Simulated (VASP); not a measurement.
# AgSn4O8 (a cell with a defect) in VASP: further runs, part 4 of 4

VASP 6.6.1.

**6. Single point, PBE**

The input, INCAR:

```
SYSTEM = AgSn4O8
  PREC = Accurate
  ENCUT = 520
  EDIFF = 1E-7
  ISMEAR = 0
  SIGMA = 0.02
  LREAL = .FALSE.
  LASPH = .TRUE.
  NELM = 100
  ALGO = Fast
  ISIF = 2
  LWAVE = .FALSE.
  LCHARG = .FALSE.
  GGA = PE
  NBANDS = 70
  NELECT = 114.0
```

The input, KPOINTS:

```
Automatic mesh
0
G
  3 3 3
  0 0 0
```

The input, POSCAR:

```
AgSn4O8
1.0
   -4.8265175878      0.0000000000      3.2381666811
    4.8265175878      0.0000000000      3.2381666811
    0.0000000000      4.8283675482     -3.2381666811
Sn O Ag
4 8 1
Direct
    0.2345378229      0.7946356473      0.5243442995
    0.7692468644      0.2112341874      0.4756555869
   -0.0132503121     -0.0058319200     -0.0156556019
    0.5087749258      0.5034362940      0.0156485601
   -0.0116334640      0.3283611533      0.2770737701
    0.4737807423      0.7899567372      0.3053893444
    0.9419340403      0.7966889464      0.2248262977
    0.4359078496      0.1885696854      0.1342689829
    0.5532613932      0.8026652290      0.8657193054
    0.0708154648      0.2181469491      0.7751653043
    0.9835250250      0.6694289977      0.6946068141
    0.5502492424      0.2123360430      0.7229261164
    0.4577753927      0.4588111291      0.4999884487
```

Potentials or basis: VASP PAW PBE potentials, release 64 (Sn_d, O, Ag).

Run with:

```
cat potpaw_PBE.64/Sn_d/POTCAR potpaw_PBE.64/O/POTCAR potpaw_PBE.64/Ag/POTCAR > POTCAR
mpirun -np 1 vasp_std > vasp.out
```

OUTCAR:

```text
SYSTEM = AgSn4O8
   PREC = Accurate
   ENCUT = 520
   EDIFF = 1E-7
   ISMEAR = 0
   LREAL = .FALSE.
   LASPH = .TRUE.
   NELM = 100
   ISIF = 2
   GGA = PE
   NELECT = 114.0

 ion  position               nearest neighbor table
   1  0.235  0.795  0.524-   7 2.03  12 2.04  11 2.04   6 2.16   5 2.20   9 2.23  13 2.72   2 3.30
                             2 3.30   3 3.51   4 3.54   4 3.63  13 3.64   3 3.74
   2  0.769  0.211  0.476-  10 2.03   5 2.04   6 2.04  11 2.16  12 2.20   8 2.23  13 2.72   1 3.30
                             1 3.30   4 3.51   3 3.54   3 3.62  13 3.64   4 3.74
   3  0.987  0.994  0.984-  10 2.07   7 2.08  11 2.09   9 2.09   8 2.14   5 2.14  13 2.84  13 3.00
                             4 3.24   4 3.24   1 3.51   2 3.54   2 3.62   1 3.74
   4  0.509  0.503  0.016-   7 2.07  10 2.08   6 2.09   8 2.09   9 2.14  12 2.14  13 2.84  13 3.00
                             3 3.24   3 3.24   2 3.51   1 3.54   1 3.63   2 3.74
   5  0.988  0.328  0.277-   2 2.04   3 2.14   1 2.20  13 2.31
   6  0.474  0.790  0.305-   2 2.04   4 2.09   1 2.16  13 2.50
   7  0.942  0.797  0.225-   1 2.03   4 2.07   3 2.08
   8  0.436  0.189  0.134-   4 2.09   3 2.14  13 2.15   2 2.23
   9  0.553  0.803  0.866-   3 2.09   4 2.14  13 2.15   1 2.23
  10  0.071  0.218  0.775-   2 2.03   3 2.07   4 2.08
  11  0.984  0.669  0.695-   1 2.04   3 2.09   2 2.16  13 2.50
  12  0.550  0.212  0.723-   1 2.04   4 2.14   2 2.20  13 2.31
  13  0.458  0.459  0.500-   8 2.15   9 2.15   5 2.31  12 2.31   6 2.50  11 2.50   2 2.72   1 2.72
                             3 2.84   4 2.84   4 3.00   3 3.00   1 3.64   2 3.64

  LATTYP: Found a face centered orthorhombic cell.
 ALAT       =     6.4763333622
 B/A-ratio  =     1.4905093107
 C/A-ratio  =     1.4910806094

  Lattice vectors:

 A1 = (   4.8265175878,   4.8283675482,   0.0000000000)
 A2 = (   0.0000000000,   4.8283675482,   3.2381666811)
 A3 = (   4.8265175878,   0.0000000000,   3.2381666811)

Analysis of symmetry for initial positions (statically):
=====================================================================
 Subroutine PRICEL returns:
 Original cell was already a primitive cell.

 Routine SETGRP: Setting up the symmetry group for a
 face centered orthorhombic supercell.

 Subroutine GETGRP returns: Found  1 space group operations
 (whereof  1 operations were pure point group operations)
 out of a pool of  8 trial point group operations.

The static configuration has the point symmetry C_1 .

Analysis of symmetry for dynamics (positions and initial velocities):
=====================================================================
 Subroutine PRICEL returns:
 Original cell was already a primitive cell.

 Routine SETGRP: Setting up the symmetry group for a
 face centered orthorhombic supercell.

 Subroutine GETGRP returns: Found  1 space group operations
 (whereof  1 operations were pure point group operations)
 out of a pool of  8 trial point group operations.

The dynamic configuration has the point symmetry C_1 .

 Subroutine INISYM returns: Found  1 space group operations
 (whereof  1 operations are pure point group operations),
 and found     1 'primitive' translations

----------------------------------------------------------------------------------------

                                     Primitive cell

  volume of cell :     150.9258

  direct lattice vectors                    reciprocal lattice vectors
    -4.826517588  0.000000000  3.238166681    -0.103594360  0.103554668  0.154408358
     4.826517588  0.000000000  3.238166681     0.103594360  0.103554668  0.154408358
     0.000000000  4.828367548 -3.238166681     0.000000000  0.207109337  0.000000000

  length of vectors
[... 88 lines left out ...]
   LNONCOLLINEAR =      F non collinear calculations
   LSORBIT =      F    spin-orbit coupling
   LASPH  =      T    aspherical Exc in radial PAW
   ENCUT  =  520.0 eV  38.22 Ry    6.18 a.u.  10.81 10.81 10.81*2*pi/ulx,y,z
   NELM   =    100;   NELMIN=  2; NELMDL= -5     # of ELM steps
   EDIFF  = 0.1E-06   stopping-criterion for ELM
   LREAL  =      F    real-space projection
   EDIFFG = 0.1E-05   stopping-criterion for IOM
   NSW    =      0    number of steps for IOM
   IBRION =     -1    ionic relax: 0-MD 1-quasi-New 2-CG
   NFREE  =      0    steps in history (QN), initial steepest desc. (CG)
   ISIF   =      2    stress and relaxation
   ISYM   =      2    0-nonsym 1-usesym 2-fastsym
   POTIM  = 0.5000    time-step for ionic-motion
   TEBEG  =    0.0;   TEEND  =   0.0 temperature during run
   PSTRESS=    0.0 pullay stress
   NELECT =     114.0000    total number of electrons
   NUPDOWN=      -1.0000    fix difference up-down
   EMIN   =  10.00;   EMAX   =-10.00  energy-range for DOS
   EFERMI =   0.00;   METHOD = LEGACY
   ISMEAR =     0;   SIGMA  =   0.02  broadening in eV -4-tet -1-fermi 0-gaus
   EFERMI_NEDOS =   21; number of points for ismear=-14 and -15
   IALGO  =     68    algorithm
   IMIX   =      4    mixing-type and parameters
     AMIX     =   0.40;   BMIX     =  1.00
     AMIX_MAG =   1.60;   BMIX_MAG =  1.00
  volume/ion in A,a.u.               =      11.61        78.35
  Fermi-wavevector in a.u.,A,eV,Ry     =   1.490923  2.817437 30.243743  2.222852
  Thomas-Fermi vector in A             =   2.603644
   LORBIT       =      0    0 simple, 1 ext, 2 COOP (PROOUT), +10 PAW based schemes
   GGA     = PE    functional components
   LHFCALC =     F    Hartree Fock is set to
   AEXX    =    0.0000 exact exchange contribution
   IVDW    =     0    specifies the selected vdW correction
   LEPSILON=     F    determine dielectric tensor
   LRPA    =     F    only Hartree local field effects (RPA)
 non-spin polarized calculation
 RMM-DIIS sequential band-by-band and
 Gauss-broadening in eV      SIGMA  =   0.02
  energy-cutoff  :      520.00
  volume of cell :      150.93
 maximum number of plane-waves:      4076
 NGX is ok and might be reduce to    48
   NGX = 21   NGY = 21   NGZ = 21

 number of electron     114.0000005 magnetization

 Free energy of the ion-electron system (eV)
  ---------------------------------------------------
  ext. energy  EPLUGINS =         0.00000000
  ---------------------------------------------------
  free energy    TOTEN  =       -81.52993006 eV

  energy without entropy =      -81.52992977  energy(sigma->0) =      -81.52992991

 E-fermi :   8.3504     XC(G=0): -11.6794

 val. band max:        8.2915646362   @ k =  -0.3333   0.3333   0.0000
 cond. band min:       8.4070346761   @ k =   0.0000   0.0000   0.0000
 fundamental gap:      0.1154700399
 Fermi energy:         8.3504383841

 k-point     1 :       0.0000    0.0000    0.0000
  band No.  band energies     occupation
      1     -14.0439      2.00000
      2     -13.8353      2.00000
      3     -13.6426      2.00000
      4     -13.4000      2.00000
      5     -13.3842      2.00000
      6     -13.3491      2.00000
[... 997 lines left out ...]
     68      16.6769      0.00000
     69      17.0070      0.00000
 [bands above 69 left out]

------------------------ aborting loop because EDIFF is reached ----------------------------------------

  FORCE on cell =-STRESS in cart. coord.  units (eV):
  Direction    XX          YY          ZZ          XY          YZ          ZX
  --------------------------------------------------------------------------------------
  -------------------------------------------------------------------------------------
  Total        1.9786662      3.4217132     -0.8675239     -1.2797116     -0.0001364     -0.0001678
  in kB       21.0048554     36.3237587     -9.2093425    -13.5849883     -0.0014483     -0.0017814
  external PRESSURE =      16.0397572 kB  Pullay stress =       0.0000000 kB

 VOLUME and BASIS-vectors are now :
 -----------------------------------------------------------------------------
  energy-cutoff  :      520.00
  volume of cell :      150.93
      direct lattice vectors                 reciprocal lattice vectors
    -4.826517588  0.000000000  3.238166681    -0.103594360  0.103554668  0.154408358
     4.826517588  0.000000000  3.238166681     0.103594360  0.103554668  0.154408358
     0.000000000  4.828367548 -3.238166681     0.000000000  0.207109337  0.000000000

 POSITION                                       TOTAL-FORCE (eV/Angst)
 -----------------------------------------------------------------------------------
      2.70332      2.53173      1.63472        -0.036585      0.021124      0.019390
     -2.69326      2.29664      1.63471         0.036228     -0.021678      0.019819
      0.03580      4.75278      3.22707         0.029789     -0.042012      0.015278
     -0.02577      0.07556      3.22704        -0.029672      0.042368      0.016453
     -3.18553      1.33781      3.36657         0.043966     -0.048198      0.060872
      1.52603      1.47453      3.10329        -0.038219      0.049830     -0.014274
     -0.70103      1.08554      4.90193         0.003007     -0.013353      0.022800
     -1.19378      0.64830      1.58738        -0.036363      0.025953     -0.017750
      1.20375      4.18001      1.58737         0.036686     -0.026525     -0.017725
      0.71110      3.74278     -1.57441        -0.003586      0.013851      0.022789
     -1.51599      3.35382      3.10329         0.038339     -0.049652     -0.014090
     -1.63094      3.49055      0.12842        -0.043875      0.048049      0.060637
      0.00500      2.41413      1.34901         0.000287      0.000244     -0.174198
 -----------------------------------------------------------------------------------
    total drift:                               -0.000192      0.000108     -0.000236

  FREE ENERGIE OF THE ION-ELECTRON SYSTEM (eV)
  ---------------------------------------------------
  free  energy   TOTEN  =       -81.5299300558 eV

  energy  without entropy=      -81.5299297725  energy(sigma->0) =      -81.52992991
```

Run time: 2.5 min. Hardware: 1 thread of Intel Xeon 6975P-C (Granite Rapids), shared host; peak memory 0.37 GiB.

What came out:

| Quantity | Value |
| --- | --- |
| Free energy | -81.5299 eV |
| Largest force | 0.174 eV/Å |
| Band gap on the k mesh | 0.12 eV, indirect (least direct gap 0.97 eV) |

Forces on the atoms (eV/Å):
```
Sn  -0.037  0.021  0.019
Sn   0.036 -0.022  0.020
Sn   0.030 -0.042  0.015
Sn  -0.030  0.042  0.016
O    0.044 -0.048  0.061
O   -0.038  0.050 -0.014
O    0.003 -0.013  0.023
O   -0.036  0.026 -0.018
O    0.037 -0.027 -0.018
O   -0.004  0.014  0.023
O    0.038 -0.050 -0.014
O   -0.044  0.048  0.061
Ag   0.000  0.000 -0.174
```

Caveat: the k mesh is coarse (spacing up to 0.45 Å⁻¹), so the values aren't converged; the cell carries a net charge on a neutralising background, which shifts energy and pressure; the cell is charged against a uniform background, so pressure and absolute levels hang on convention; spin-orbit coupling is left out, which moves the levels of the heavy elements. A hybrid or GW would open this gap; PBE tends to underestimate it.
